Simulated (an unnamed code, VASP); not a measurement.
# AlCo: VASP beside the unnamed code, part 2 of 2

One calculation is typed for both programs; each brings its own data sets. How far apart do they land? The cell is taken from a series of runs on this material, whose earlier steps may have relaxed, scaled, displaced or heated it; both programs get it as it stands.

VASP 6.6.1 and the unnamed code.

So far: The starting structure; the unnamed code: zone-centre phonons, PBEsol.

## 3. VASP: zone-centre phonons, PBEsol

Level of this step: PBEsol, no spin polarisation; plane waves and PAW (Al, Co) (VASP).

The same cell, functional, mesh and smearing now go to VASP, with its own data sets.

Lines of VASP's logs that name or quote its potential files are left out.

INCAR reads:

```
SYSTEM = AlCo
PREC = Accurate
ENCUT = 600
EDIFF = 1E-08
NELM = 120
ISMEAR = 1
SIGMA = 0.2
LREAL = .FALSE.
ALGO = Normal
GGA = PS
NBANDS = 12
LASPH = .TRUE.
LORBIT = 11
LWAVE = .FALSE.
LCHARG = .FALSE.
ISIF = 2
IBRION = 8
GGA_COMPAT = .FALSE.
KPAR = 2
```

POSCAR reads:

```
AlCo
1.0
    2.7375426607      0.0000000000      0.0000000000
    0.0000000000      2.7375426607      0.0000000000
    0.0000000000      0.0000000000      2.9206504611
Al Co
1 1
Direct
    0.0000000000      0.0000000000      0.0000000000
    0.5000000000      0.5000000000      0.5000000000
```

KPOINTS reads:

```
Automatic mesh
0
Gamma
16 16 16
0 0 0
```

The projector-augmented-wave data sets are Al and Co (PBE family, release 64).

Command:

```bash
> mpirun -np 2 vasp_std
```

Numbers of over 12 decimals in the logs are rounded to 6 here.

The program printed:

```text
[banner, memory and clock lines left out]
running    2 mpi-ranks, on    1 nodes
 distrk:  each k-point on    1 cores,    2 groups
 distr:  one band on    1 cores,    1 groups

 POSCAR found type information on POSCAR AlCo
 POSCAR found :  2 types and       2 ions
|                                                                             |
|               ----> ADVICE to this user running VASP <----                  |
|                                                                             |
|     You enforced a specific xc type in the INCAR file but a different       |
|     [... a line on the potential file left out ...]
|     I HOPE YOU KNOW WHAT YOU ARE DOING!                                     |
|                                                                             |

 LDA part: xc-table for (Slater+PW92), standard interpolation
 POSCAR, INCAR and KPOINTS ok, starting setup
 FFT: planning ... GRIDC
 FFT: planning ... GRID_SOFT
 FFT: planning ... GRID
 WAVECAR not read
 entering main loop
       N       E                     dE             d eps       ncg     rms          rms(c)
DAV:   1     0.399732526623E+02    0.39973E+02   -0.58619E+03  9820   0.120E+03
DAV:   2    -0.131699406880E+02   -0.53143E+02   -0.49029E+02  9976   0.194E+02
DAV:   3    -0.149316702976E+02   -0.17617E+01   -0.17465E+01 11780   0.413E+01
DAV:   4    -0.149592939293E+02   -0.27624E-01   -0.27619E-01 10956   0.465E+00
DAV:   5    -0.149602131907E+02   -0.91926E-03   -0.91924E-03 11872   0.941E-01    0.138E+01
DAV:   6    -0.175517993775E+02   -0.25916E+01   -0.64996E+01 10852   0.112E+02    0.172E+01
DAV:   7    -0.130892838613E+02    0.44625E+01   -0.29894E+01 10928   0.707E+01    0.194E+00
DAV:   8    -0.130566087917E+02    0.32675E-01   -0.20056E-01 10616   0.366E+00    0.115E+00
DAV:   9    -0.130417397878E+02    0.14869E-01   -0.25208E-02 12968   0.202E+00    0.300E-01
DAV:  10    -0.130412809967E+02    0.45879E-03   -0.47222E-04 11208   0.201E-01    0.153E-01
DAV:  11    -0.130412534571E+02    0.27540E-04   -0.33049E-05 12216   0.602E-02    0.211E-02
DAV:  12    -0.130412515715E+02    0.18856E-05   -0.31188E-06 11836   0.176E-02    0.623E-03
DAV:  13    -0.130412514262E+02    0.14535E-06   -0.19114E-07 14440   0.459E-03    0.129E-03
DAV:  14    -0.130412514499E+02   -0.23738E-07   -0.80217E-09  6712   0.748E-04    0.427E-04
DAV:  15    -0.130412514583E+02   -0.84328E-08   -0.13431E-09  5776   0.429E-04
   1 F= -.13041251E+02 E0= -.13040734E+02  d E =-.155200E-02
 Linear response reoptimize wavefunctions to high precision
DAV:   1    -0.130412514623E+02   -0.40010E-08   -0.17830E-10  6164   0.165E-04
DAV:   2    -0.130412514623E+02    0.15802E-10   -0.38251E-11  5468   0.723E-05
 Linear response DOF=           4
 Linear response progress:
  Degree of freedom:   1/  4
       N       E                     dE             d eps       ncg     rms          rms(c)
RMM:   1    -0.575390550104E-02   -0.57539E-02   -0.39744E-04 38639   0.602E-01
RMM:   2    -0.545175420620E-02    0.30215E-03   -0.15541E-04 26545   0.214E-01    0.573E-02
RMM:   3    -0.544726614806E-02    0.44881E-05   -0.95814E-05 28468   0.762E-02    0.290E-02
RMM:   4    -0.552564695971E-02   -0.78381E-04   -0.37622E-05 28449   0.461E-02    0.568E-03
RMM:   5    -0.553374854672E-02   -0.81016E-05   -0.23053E-06 29157   0.114E-02    0.235E-03
RMM:   6    -0.553610284631E-02   -0.23543E-05   -0.56905E-08 29216   0.279E-03    0.650E-04
RMM:   7    -0.553607133309E-02    0.31513E-07   -0.10812E-08 27670   0.125E-03    0.485E-04
RMM:   8    -0.553596607048E-02    0.10526E-06   -0.28525E-09 31036   0.424E-04    0.289E-04
RMM:   9    -0.553622469462E-02   -0.25862E-06   -0.60991E-10 30828   0.123E-04    0.888E-06
RMM:  10    -0.553619142569E-02    0.33269E-07   -0.28119E-10 31777   0.481E-05    0.143E-05
RMM:  11    -0.553620437581E-02   -0.12950E-07   -0.30989E-10 30987   0.190E-05    0.219E-06
RMM:  12    -0.553620135710E-02    0.30187E-08   -0.28255E-10 30069   0.125E-05    0.280E-07
 first order change of Fermi-energy  -0.56389E-04
 force on displaced ion       1 direction 1 :  -8.467   0.000   0.000
 Linear response progress:
  Degree of freedom:   2/  4
       N       E                     dE             d eps       ncg     rms          rms(c)
RMM:   1    -0.699347056278E-02   -0.69935E-02    0.50545E-03 21286   0.724E-01
RMM:   2    -0.663485908719E-02    0.35861E-03   -0.66395E-05 14418   0.283E-01    0.700E-02
RMM:   3    -0.660921719385E-02    0.25642E-04   -0.20807E-04 15741   0.110E-01    0.325E-02
RMM:   4    -0.669829842289E-02   -0.89081E-04   -0.59256E-05 15806   0.578E-02    0.705E-03
RMM:   5    -0.670797650194E-02   -0.96781E-05   -0.35569E-06 15999   0.144E-02    0.317E-03
RMM:   6    -0.671022840203E-02   -0.22519E-05   -0.31811E-07 14458   0.620E-03    0.200E-03
RMM:   7    -0.671076726575E-02   -0.53886E-06   -0.52828E-08 14440   0.331E-03    0.599E-04
RMM:   8    -0.671034761055E-02    0.41966E-06   -0.12595E-08 17111   0.883E-04    0.362E-04
RMM:   9    -0.671075556819E-02   -0.40796E-06   -0.23625E-09 16844   0.234E-04    0.212E-05
RMM:  10    -0.671069971035E-02    0.55858E-07   -0.37812E-10 17219   0.853E-05    0.259E-05
RMM:  11    -0.671072330226E-02   -0.23592E-07   -0.29677E-10 17022   0.322E-05    0.914E-06
RMM:  12    -0.671072291022E-02    0.39203E-09   -0.20490E-10 17576   0.149E-05    0.354E-06
 first order change of Fermi-energy   0.42306E-05
 force on displaced ion       1 direction 3 :   0.000  -0.000  -8.837
 Linear response progress:
  Degree of freedom:   3/  4
       N       E                     dE             d eps       ncg     rms          rms(c)
RMM:   1    -0.166891672796E+00   -0.16689E+00   -0.10251E-01 26086   0.260E+00
RMM:   2    -0.166826557640E+00    0.65115E-04   -0.27815E-03 26343   0.537E-01    0.170E-01
RMM:   3    -0.166694975041E+00    0.13158E-03   -0.17712E-04 27640   0.114E-01    0.102E-01
RMM:   4    -0.167023099199E+00   -0.32812E-03   -0.25549E-04 29135   0.122E-01    0.786E-03
RMM:   5    -0.166998410834E+00    0.24688E-04   -0.61390E-06 30116   0.262E-02    0.609E-03
RMM:   6    -0.166982050667E+00    0.16360E-04   -0.28589E-07 27541   0.619E-03    0.483E-03
RMM:   7    -0.166941383306E+00    0.40667E-04   -0.22966E-07 25838   0.614E-03    0.509E-04
RMM:   8    -0.166934895018E+00    0.64883E-05   -0.75974E-08 31197   0.224E-03    0.560E-04
RMM:   9    -0.166939634291E+00   -0.47393E-05   -0.21018E-08 29288   0.107E-03    0.653E-05
RMM:  10    -0.166939018529E+00    0.61576E-06   -0.73117E-09 31634   0.296E-04    0.351E-05
RMM:  11    -0.166939193920E+00   -0.17539E-06   -0.63274E-09 32792   0.107E-04    0.140E-05
RMM:  12    -0.166939327791E+00   -0.13387E-06   -0.62199E-09 31352   0.702E-05    0.407E-06
RMM:  13    -0.166939294156E+00    0.33635E-07   -0.62056E-09 32465   0.484E-05    0.628E-07
RMM:  14    -0.166939295041E+00   -0.88536E-09   -0.62244E-09 31500   0.410E-05    0.326E-07
 first order change of Fermi-energy   0.14047E-02
 force on displaced ion       2 direction 1 :  -8.471   0.000   0.000
 Linear response progress:
  Degree of freedom:   4/  4
       N       E                     dE             d eps       ncg     rms          rms(c)
RMM:   1    -0.169901061984E+00   -0.16990E+00   -0.10833E-01 14486   0.259E+00
RMM:   2    -0.169086468479E+00    0.81459E-03   -0.27383E-03 14545   0.555E-01    0.167E-01
RMM:   3    -0.169084634192E+00    0.18343E-05   -0.19439E-04 15304   0.112E-01    0.990E-02
RMM:   4    -0.169527070246E+00   -0.44244E-03   -0.18929E-04 16252   0.103E-01    0.875E-03
RMM:   5    -0.169500877727E+00    0.26193E-04   -0.65665E-06 16540   0.257E-02    0.650E-03
RMM:   6    -0.169491349923E+00    0.95278E-05   -0.80528E-07 14600   0.110E-02    0.361E-03
RMM:   7    -0.169459568356E+00    0.31782E-04   -0.22617E-07 16910   0.407E-03    0.494E-04
RMM:   8    -0.169454846391E+00    0.47220E-05   -0.10556E-08 17136   0.101E-03    0.128E-04
RMM:   9    -0.169454235292E+00    0.61110E-06   -0.53425E-09 17282   0.270E-04    0.358E-05
RMM:  10    -0.169454031185E+00    0.20411E-06   -0.33946E-09 17711   0.113E-04    0.182E-05
RMM:  11    -0.169454057386E+00   -0.26202E-07   -0.36543E-09 16937   0.664E-05    0.168E-06
RMM:  12    -0.169454060950E+00   -0.35637E-08   -0.36397E-09 18125   0.373E-05    0.108E-06
 first order change of Fermi-energy   0.41253E-02
 force on displaced ion       2 direction 3 :   0.000  -0.000  -8.845
 Linear response finished
```

From OUTCAR (step 3):

```text
ion  position               nearest neighbor table
   1  0.000  0.000  0.000-   2 2.42   2 2.42   2 2.42   2 2.42   2 2.42   2 2.42   2 2.42   2 2.42

  LATTYP: Found a simple tetragonal cell.
 ALAT       =     2.7375426607
 C/A-ratio  =     1.0668876518

 Subroutine GETGRP returns: Found 16 space group operations
 (whereof 16 operations were pure point group operations)

The static configuration has the point symmetry D_4h.

 Found    405 irreducible k-points:

   k-points           NKPTS =    405   k-points in BZ     NKDIM =    405   number of bands    NBANDS=     12

   dimension x,y,z NGX =    24 NGY =   24 NGZ =   24
   dimension x,y,z NGXF=    48 NGYF=   48 NGZF=   48

   ENCUT  =  600.0 eV  44.10 Ry    6.64 a.u.   5.47  5.47  5.83*2*pi/ulx,y,z

   NELECT =      12.0000    total number of electrons

 k-points in reciprocal lattice and weights: Automatic mesh
   0.00000000  0.00000000  0.00000000       0.000
   0.06250000  0.00000000  0.00000000       0.001
   0.12500000  0.00000000  0.00000000       0.001
   0.18750000  0.00000000  0.00000000       0.001
   0.25000000  0.00000000  0.00000000       0.001
   0.31250000  0.00000000  0.00000000       0.001
   0.37500000  0.00000000  0.00000000       0.001
   0.43750000  0.00000000  0.00000000       0.001
   0.50000000  0.00000000  0.00000000       0.000
[...]
0.50000000  0.43750000  0.50000000       0.001
   0.50000000  0.50000000  0.50000000       0.000

 average (electrostatic) potential at core
       1 -68.0917       2 -76.9168

  Total        1.2594782      1.2594782      0.0069851      0.0000000      0.0000000      0.0000000
  in kB       92.1934042     92.1934042      0.5113060      0.0000000      0.0000000      0.0000000
  external PRESSURE =      61.6327048 kB  Pullay stress =       0.0000000 kB

  energy-cutoff  :      600.00
  volume of cell :       21.89
      direct lattice vectors                 reciprocal lattice vectors
     2.737542661  0.000000000  0.000000000     0.365291111  0.000000000  0.000000000
     0.000000000  2.737542661  0.000000000     0.000000000  0.365291111  0.000000000
     0.000000000  0.000000000  2.920650461     0.000000000  0.000000000  0.342389483

 POSITION                                       TOTAL-FORCE (eV/Angst)
 -----------------------------------------------------------------------------------
      0.00000      0.00000      0.00000         0.000000      0.000000      0.000000
      1.36877      1.36877      1.46033         0.000000      0.000000      0.000000
 -----------------------------------------------------------------------------------
    total drift:                                0.000000      0.000000     -0.000000

 Eigenvectors and eigenvalues of the dynamical matrix
 ----------------------------------------------------

   1 f  =   10.803991 THz    67.883477 2PiTHz  360.382347 cm-1    44.681696 meV
             X         Y         Z           dx          dy          dz
      0.000000  0.000000  0.000000     0.000000   -0.000000   -0.828104
      1.368771  1.368771  1.460325     0.000000    0.000000    0.560574

   2 f  =   10.574631 THz    66.442367 2PiTHz  352.731725 cm-1    43.733140 meV
             X         Y         Z           dx          dy          dz
      0.000000  0.000000  0.000000    -0.000000    0.828152   -0.000000
      1.368771  1.368771  1.460325     0.000000   -0.560503    0.000000

   3 f  =   10.574631 THz    66.442367 2PiTHz  352.731725 cm-1    43.733140 meV
             X         Y         Z           dx          dy          dz
      0.000000  0.000000  0.000000     0.828152    0.000000   -0.000000
      1.368771  1.368771  1.460325    -0.560503   -0.000000    0.000000

   4 f/i=    0.001332 THz     0.008369 2PiTHz    0.044430 cm-1     0.005509 meV
             X         Y         Z           dx          dy          dz
      0.000000  0.000000  0.000000    -0.153302    0.539131   -0.000000
      1.368771  1.368771  1.460325    -0.226506    0.796575   -0.000000

   5 f/i=    0.001332 THz     0.008369 2PiTHz    0.044430 cm-1     0.005509 meV
             X         Y         Z           dx          dy          dz
      0.000000  0.000000  0.000000    -0.539131   -0.153302    0.000000
      1.368771  1.368771  1.460325    -0.796575   -0.226506    0.000000

   6 f/i=    0.002285 THz     0.014359 2PiTHz    0.076229 cm-1     0.009451 meV
             X         Y         Z           dx          dy          dz
      0.000000  0.000000  0.000000     0.000000    0.000000    0.560574
      1.368771  1.368771  1.460325     0.000000    0.000000    0.828104

 ELASTIC MODULI CONTR FROM IONIC RELAXATION (kBar)
 Direction    XX          YY          ZZ          XY          YZ          ZX
 --------------------------------------------------------------------------------
 XX           0.0000      0.0000      0.0000      0.0000      0.0000      0.0000
 YY           0.0000      0.0000      0.0000      0.0000      0.0000      0.0000
 ZZ           0.0000      0.0000      0.0000      0.0000      0.0000      0.0000
 XY           0.0000      0.0000      0.0000      0.0000      0.0000      0.0000
 YZ           0.0000      0.0000      0.0000      0.0000      0.0000      0.0000
 ZX           0.0000      0.0000      0.0000      0.0000      0.0000      0.0000
 --------------------------------------------------------------------------------
```

This run has no spin polarisation, so a moment on Co, if there is one, isn't seen.

## 4. Side by side

Known differences besides the potentials themselves: the data sets hold 20 valence electrons in the unnamed code (on its PAW soft_1 files) and 12 in VASP; the cutoff is 420 eV in the unnamed code and 600 eV in VASP; the unnamed code makes its cores anew for this functional, VASP keeps those of its PBE data sets. Total energies have different zeros and are not compared.

Compared:

```csv
quantity,unnamed code,VASP,difference
optical mode 1 to 2 (cm⁻¹),351.4,352.7,-0.37 %
optical mode 3 (cm⁻¹),358.7,360.4,-0.47 %
```

Modes are paired by rising frequency, not by their patterns, so a pair may set unlike modes beside each other; they are those without the splitting of longitudinal modes.

## 5. Results

```
r.m.s. difference of the optical zone-centre modes, each program's sorted by frequency (zone-centre phonons, PBEsol) : 1.4 cm⁻¹
```

In words: The r.m.s. difference of the optical zone-centre modes, each program's sorted by frequency is 1.4 cm⁻¹ (zone-centre phonons, PBEsol). The data sets hold unlike numbers of valence electrons (20 in the unnamed code and 12 in VASP), so part of the differences may come from the potentials. How closely two codes agree says nothing of how well the functional describes the real material.

[Lines on the potential files, build, host, timing and source positions are cut from VASP's logs without a mark.]

[Logs are printed without paths, hosts, clocks, repeated set-up lines and the standing remarks that a program may print on its own settings, such as how far it seeks lower states.]

[Hosts, paths, dates, database ids (printed as entryN), source tags and the programs' standing remarks are cut or masked in the printed files.]

[VASP runs that did not converge can be left out without a line of their own.]
